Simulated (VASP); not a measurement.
# LuNi4Au (F-43m) in VASP: single point with PBEsol

Aim: the single point of LuNi4Au with PBEsol.

Program: VASP 6.6.1. These are calculated values, not measurements. Logs are shortened: lines on timing, memory, paths and dates and some standing lists are left out, and cuts for length are marked.

## Step 1: The cell of the first run

Symmetry: F-43m, No. 216, cubic system. Conventional cell: a = 6.941 Å, b = 6.941 Å, c = 6.941 Å, α = 90.00°, β = 90.00°, γ = 90.00°. Au (site symmetry -43m) has 12 Ni at 2.88 Å and 4 Lu at 3.01 Å within 3.8 Å. Within 3.8 Å of Lu (site symmetry -43m) lie 12 Ni at 2.88 Å and 4 Au at 3.01 Å. Within 3.2 Å of Ni (site symmetry 3m) lie 6 Ni at 2.45 to 2.46 Å and 3 Au at 2.88 Å and 3 Lu at 2.88 Å.

## Step 2: Single point, PBEsol, collinear spin, ferromagnetic start

File INCAR:

```
SYSTEM = LuNi4Au
PREC = Accurate ; ENCUT = 600
EDIFF = 1E-6 ; ISMEAR = 0
SIGMA = 0.1 ; LREAL = .FALSE.
LASPH = .TRUE. ; NELM = 200
ALGO = Normal ; ISIF = 2
LWAVE = .FALSE. ; LCHARG = .FALSE.
ISPIN = 2 ; MAGMOM = 0 0 0.8 0.8 0.8 0.8
LORBIT = 11 ; LMAXMIX = 4
GGA = PS ; NBANDS = 51
GGA_COMPAT = .FALSE.
```

File KPOINTS:

```
Automatic mesh
0
G
  4 4 4
  0 0 0
```

File POSCAR:

```
LuNi4Au
1.0
    0.0000000000      3.4702700600      3.4702700600
    3.4702700600      0.0000000000      3.4702700600
    3.4702700600      3.4702700600      0.0000000000
Au Lu Ni
1 1 4
Direct
    0.2500000000      0.2500000000      0.2500000000
    0.0000000000      0.0000000000      0.0000000000
    0.6247263300      0.1258210100      0.6247263300
    0.6247263300      0.6247263300      0.1258210100
    0.6247263300      0.6247263300      0.6247263300
    0.1258210100      0.6247263300      0.6247263300
```

Potentials or basis: VASP PAW PBE potentials, release 64 (Au, Lu, Ni).

On the command line:

```bash
$ cat potpaw_PBE.64/Au/POTCAR potpaw_PBE.64/Lu/POTCAR potpaw_PBE.64/Ni/POTCAR > POTCAR
$ mpirun -np 1 vasp_std > vasp.out
```

OUTCAR:

```text
SYSTEM = LuNi4Au
   PREC = Accurate
   ENCUT = 600
   EDIFF = 1E-6
   ISMEAR = 0
   LREAL = .FALSE.
   LASPH = .TRUE.
   NELM = 200
   ISIF = 2
   ISPIN = 2
   LORBIT = 11
   GGA = PS

 ion  position               nearest neighbor table
   1  0.250  0.250  0.250-   3 2.88   6 2.88   4 2.88   6 2.88   3 2.88   4 2.88   5 2.88   5 2.88
                             5 2.88   3 2.88   4 2.88   6 2.88   2 3.01   2 3.01   2 3.01   2 3.01
   2  0.000  0.000  0.000-   3 2.88   4 2.88   6 2.88   5 2.88   5 2.88   5 2.88   6 2.88   3 2.88
                             4 2.88   6 2.88   3 2.88   4 2.88   1 3.01   1 3.01   1 3.01   1 3.01
   3  0.625  0.126  0.625-   4 2.45   5 2.45   6 2.45   6 2.46   4 2.46   5 2.46   1 2.88   1 2.88
                             1 2.88   2 2.88   2 2.88   2 2.88
   4  0.625  0.625  0.126-   3 2.45   5 2.45   6 2.45   3 2.46   6 2.46   5 2.46   1 2.88   1 2.88
                             1 2.88   2 2.88   2 2.88   2 2.88
   5  0.625  0.625  0.625-   3 2.45   4 2.45   6 2.45   6 2.46   3 2.46   4 2.46   1 2.88   1 2.88
                             1 2.88   2 2.88   2 2.88   2 2.88
   6  0.126  0.625  0.625-   3 2.45   4 2.45   5 2.45   3 2.46   4 2.46   5 2.46   1 2.88   1 2.88
                             1 2.88   2 2.88   2 2.88   2 2.88

  LATTYP: Found a face centered cubic cell.
 ALAT       =     6.9405401200

  Lattice vectors:

 A1 = (   0.0000000000,   3.4702700600,   3.4702700600)
 A2 = (   3.4702700600,   0.0000000000,   3.4702700600)
 A3 = (   3.4702700600,   3.4702700600,   0.0000000000)

Analysis of symmetry for initial positions (statically):
=====================================================================
 Subroutine PRICEL returns:
 Original cell was already a primitive cell.

 Routine SETGRP: Setting up the symmetry group for a
 face centered cubic supercell.

 Subroutine GETGRP returns: Found 24 space group operations
 (whereof 24 operations were pure point group operations)
 out of a pool of 48 trial point group operations.

The static configuration has the point symmetry T_d .

Analysis of symmetry for dynamics (positions and initial velocities):
=====================================================================
 Subroutine PRICEL returns:
 Original cell was already a primitive cell.

 Routine SETGRP: Setting up the symmetry group for a
 face centered cubic supercell.

 Subroutine GETGRP returns: Found 24 space group operations
 (whereof 24 operations were pure point group operations)
 out of a pool of 48 trial point group operations.

The dynamic configuration has the point symmetry T_d .

Analysis of structural, dynamic, and magnetic symmetry:
=====================================================================
 Subroutine PRICEL returns:
 Original cell was already a primitive cell.

 Routine SETGRP: Setting up the symmetry group for a
 face centered cubic supercell.

 Subroutine GETGRP returns: Found 24 space group operations
 (whereof 24 operations were pure point group operations)
 out of a pool of 48 trial point group operations.

The overall configuration has the point symmetry T_d .

 Subroutine INISYM returns: Found 24 space group operations
 (whereof 24 operations are pure point group operations),
 and found     1 'primitive' translations

----------------------------------------------------------------------------------------

                                     Primitive cell

  volume of cell :      83.5834

  direct lattice vectors                    reciprocal lattice vectors
     0.000000000  3.470270060  3.470270060    -0.144081006  0.144081006  0.144081006
     3.470270060  0.000000000  3.470270060     0.144081006 -0.144081006  0.144081006
     3.470270060  3.470270060  0.000000000     0.144081006  0.144081006 -0.144081006

  length of vectors
     4.907702984  4.907702984  4.907702984     0.249555622  0.249555622  0.249555622

  position of ions in fractional coordinates (direct lattice)
     0.250000000  0.250000000  0.250000000
     0.000000000  0.000000000  0.000000000
     0.624726330  0.125821010  0.624726330
     0.624726330  0.624726330  0.125821010
     0.624726330  0.624726330  0.624726330
     0.125821010  0.624726330  0.624726330
[... 39 lines left out ...]
  0.250000  0.000000  0.000000      8.000000
  0.500000  0.000000  0.000000      4.000000
  0.250000  0.250000  0.000000      6.000000
  0.500000  0.250000  0.000000     24.000000
 -0.250000  0.250000  0.000000     12.000000
  0.500000  0.500000  0.000000      3.000000
 -0.250000  0.500000  0.250000      6.000000
   k-points           NKPTS =      8   k-points in BZ     NKDIM =      8   number of bands    NBANDS=     51
   number of dos      NEDOS =    301   number of ions     NIONS =      6
   total plane-waves  NPLWV =  64000
   dimension x,y,z NGX =    40 NGY =   40 NGZ =   40
   dimension x,y,z NGXF=    80 NGYF=   80 NGZF=   80
   ions per type =               1   1   4
   NGX,Y,Z   is equivalent  to a cutoff of  13.55, 13.55, 13.55 a.u.
   NGXF,Y,Z  is equivalent  to a cutoff of  27.10, 27.10, 27.10 a.u.
 SYSTEM =  LuNi4Au
   PREC   = accura    normal or accurate (medium, high low for compatibility)
   ISTART =      0    job   : 0-new  1-cont  2-samecut
   ICHARG =      2    charge: 1-file 2-atom 10-const
   ISPIN  =      2    spin polarized calculation?
   LNONCOLLINEAR =      F non collinear calculations
   LSORBIT =      F    spin-orbit coupling
   LASPH  =      T    aspherical Exc in radial PAW
   ENCUT  =  600.0 eV  44.10 Ry    6.64 a.u.   9.80  9.80  9.80*2*pi/ulx,y,z
   NELM   =    200;   NELMIN=  2; NELMDL= -5     # of ELM steps
   EDIFF  = 0.1E-05   stopping-criterion for ELM
   LREAL  =      F    real-space projection
[... 7 lines left out ...]
   TEBEG  =    0.0;   TEEND  =   0.0 temperature during run
   PSTRESS=    0.0 pullay stress
   NELECT =      76.0000    total number of electrons
   NUPDOWN=      -1.0000    fix difference up-down
   EMIN   =  10.00;   EMAX   =-10.00  energy-range for DOS
   EFERMI =   0.00;   METHOD = LEGACY
   ISMEAR =     0;   SIGMA  =   0.10  broadening in eV -4-tet -1-fermi 0-gaus
   EFERMI_NEDOS =   21; number of points for ismear=-14 and -15
   IALGO  =     38    algorithm
   IMIX   =      4    mixing-type and parameters
     AMIX     =   0.40;   BMIX     =  1.00
     AMIX_MAG =   1.60;   BMIX_MAG =  1.00
  volume/ion in A,a.u.               =      13.93        94.01
  Fermi-wavevector in a.u.,A,eV,Ry     =   1.586011  2.997125 34.224498  2.515430
  Thomas-Fermi vector in A             =   2.685387
   LORBIT       =     11    0 simple, 1 ext, 2 COOP (PROOUT), +10 PAW based schemes
   GGA     = PS    functional components
   LHFCALC =     F    Hartree Fock is set to
   AEXX    =    0.0000 exact exchange contribution
   IVDW    =     0    specifies the selected vdW correction
   LEPSILON=     F    determine dielectric tensor
   LRPA    =     F    only Hartree local field effects (RPA)
 spin polarized calculation
 Gauss-broadening in eV      SIGMA  =   0.10
  energy-cutoff  :      600.00
  volume of cell :       83.58
 maximum number of plane-waves:      2788
   NGX = 19   NGY = 19   NGZ = 19

 number of electron      75.9999996 magnetization       0.9367205

 Free energy of the ion-electron system (eV)
  ---------------------------------------------------
  ext. energy  EPLUGINS =         0.00000000
  ---------------------------------------------------
  free energy    TOTEN  =       -35.76607623 eV

  energy without entropy =      -35.73003996  energy(sigma->0) =      -35.74805810

 E-fermi :   7.1620     XC(G=0): -12.9405

 val. band max:        7.1536371993   @ k =   0.5000   0.2500   0.0000
 cond. band min:       7.1741041142   @ k =   0.2500   0.2500   0.0000
 fundamental gap:      0.0204669149
 Fermi energy:         7.1620027118

 spin component 1

 k-point     1 :       0.0000    0.0000    0.0000
  band No.  band energies     occupation
      1     -47.9788      1.00000
      2     -18.7083      1.00000
      3     -18.7083      1.00000
      4     -18.7083      1.00000
      5      -1.2029      1.00000
      6       2.5101      1.00000
[... 413 lines left out ...]
     49      16.5429      0.00000
     50      17.4342      0.00000
 Fermi energy:         7.1620027118

 spin component 2

 k-point     1 :       0.0000    0.0000    0.0000
  band No.  band energies     occupation
      1     -47.9865      1.00000
      2     -18.7208      1.00000
      3     -18.7208      1.00000
      4     -18.7208      1.00000
      5      -1.2021      1.00000
      6       2.5428      1.00000
[... 413 lines left out ...]
     49      16.5696      0.00000
     50      17.4659      0.00000
 [bands above 50 left out]

------------------------ aborting loop because EDIFF is reached ----------------------------------------

  FORCE on cell =-STRESS in cart. coord.  units (eV):
  Direction    XX          YY          ZZ          XY          YZ          ZX
  --------------------------------------------------------------------------------------
  -------------------------------------------------------------------------------------
  Total       -4.3458874     -4.3458874     -4.3458874     -0.0000000      0.0000000      0.0000000
  in kB      -83.3046486    -83.3046486    -83.3046486     -0.0000000      0.0000000      0.0000000
  external PRESSURE =     -83.3046486 kB  Pullay stress =       0.0000000 kB

 VOLUME and BASIS-vectors are now :
 -----------------------------------------------------------------------------
  energy-cutoff  :      600.00
  volume of cell :       83.58
      direct lattice vectors                 reciprocal lattice vectors
     0.000000000  3.470270060  3.470270060    -0.144081006  0.144081006  0.144081006
     3.470270060  0.000000000  3.470270060     0.144081006 -0.144081006  0.144081006
     3.470270060  3.470270060  0.000000000     0.144081006  0.144081006 -0.144081006

 POSITION                                       TOTAL-FORCE (eV/Angst)
 -----------------------------------------------------------------------------------
      1.73514      1.73514      1.73514         0.000000      0.000000      0.000000
      0.00000      0.00000      0.00000         0.000000      0.000000      0.000000
      2.60460      4.33594      2.60460         0.047101     -0.047101      0.047101
      2.60460      2.60460      4.33594         0.047101      0.047101     -0.047101
      4.33594      4.33594      4.33594        -0.047101     -0.047101     -0.047101
      4.33594      2.60460      2.60460        -0.047101      0.047101      0.047101
 -----------------------------------------------------------------------------------
    total drift:                                0.000000      0.000000      0.000000

  FREE ENERGIE OF THE ION-ELECTRON SYSTEM (eV)
  ---------------------------------------------------
  free  energy   TOTEN  =       -35.7660762345 eV

  energy  without entropy=      -35.7300399629  energy(sigma->0) =      -35.74805810

 total charge

# of ion       s       p       d       f       tot
--------------------------------------------------
    1        0.636   0.398   8.643   0.000   9.677
    2        2.274   6.107   0.915  14.010  23.306
    3        0.506   0.437   8.351   0.000   9.294
    4        0.506   0.437   8.351   0.000   9.294
    5        0.506   0.437   8.351   0.000   9.294
    6        0.506   0.437   8.351   0.000   9.294
--------------------------------------------------
tot          4.933   8.252  42.962  14.010  70.157

 magnetization (x)

# of ion       s       p       d       f       tot
--------------------------------------------------
    1        0.013  -0.008   0.005   0.000   0.010
    2       -0.003  -0.003  -0.020   0.000  -0.026
    3       -0.000  -0.003   0.247   0.000   0.244
    4       -0.000  -0.003   0.247   0.000   0.244
    5       -0.000  -0.003   0.247   0.000   0.244
    6       -0.000  -0.003   0.247   0.000   0.244
--------------------------------------------------
tot          0.009  -0.023   0.974   0.000   0.960
```

It took 2.7 min on 1 thread of Intel Xeon 8481C, shared host; peak memory 0.33 GiB.

Results:

```yaml
Free_energy: -35.7661 eV
Pressure: -8.3 GPa
Largest_force: 0.082 eV/Å
Net_moment: 0.94 μB per cell
Site_moments: Au +0.01; Lu -0.03; Ni +0.24 μB
Valence_electrons_inside_the_program's_atomic_spheres: Au 9.68; Lu 23.31; Ni 9.29
```

Forces in eV/Å, atoms in the order of the input:
```
Au   0.000  0.000  0.000
Lu   0.000  0.000  0.000
Ni   0.047 -0.047  0.047
Ni   0.047  0.047 -0.047
Ni  -0.047 -0.047 -0.047
Ni  -0.047  0.047  0.047
```

Caveat: the k points lie up to 0.39 Å⁻¹ apart; the PAW data sets were made with another functional, which shifts forces and pressure a little; spin-orbit coupling is left out, which moves the levels of the heavy elements.
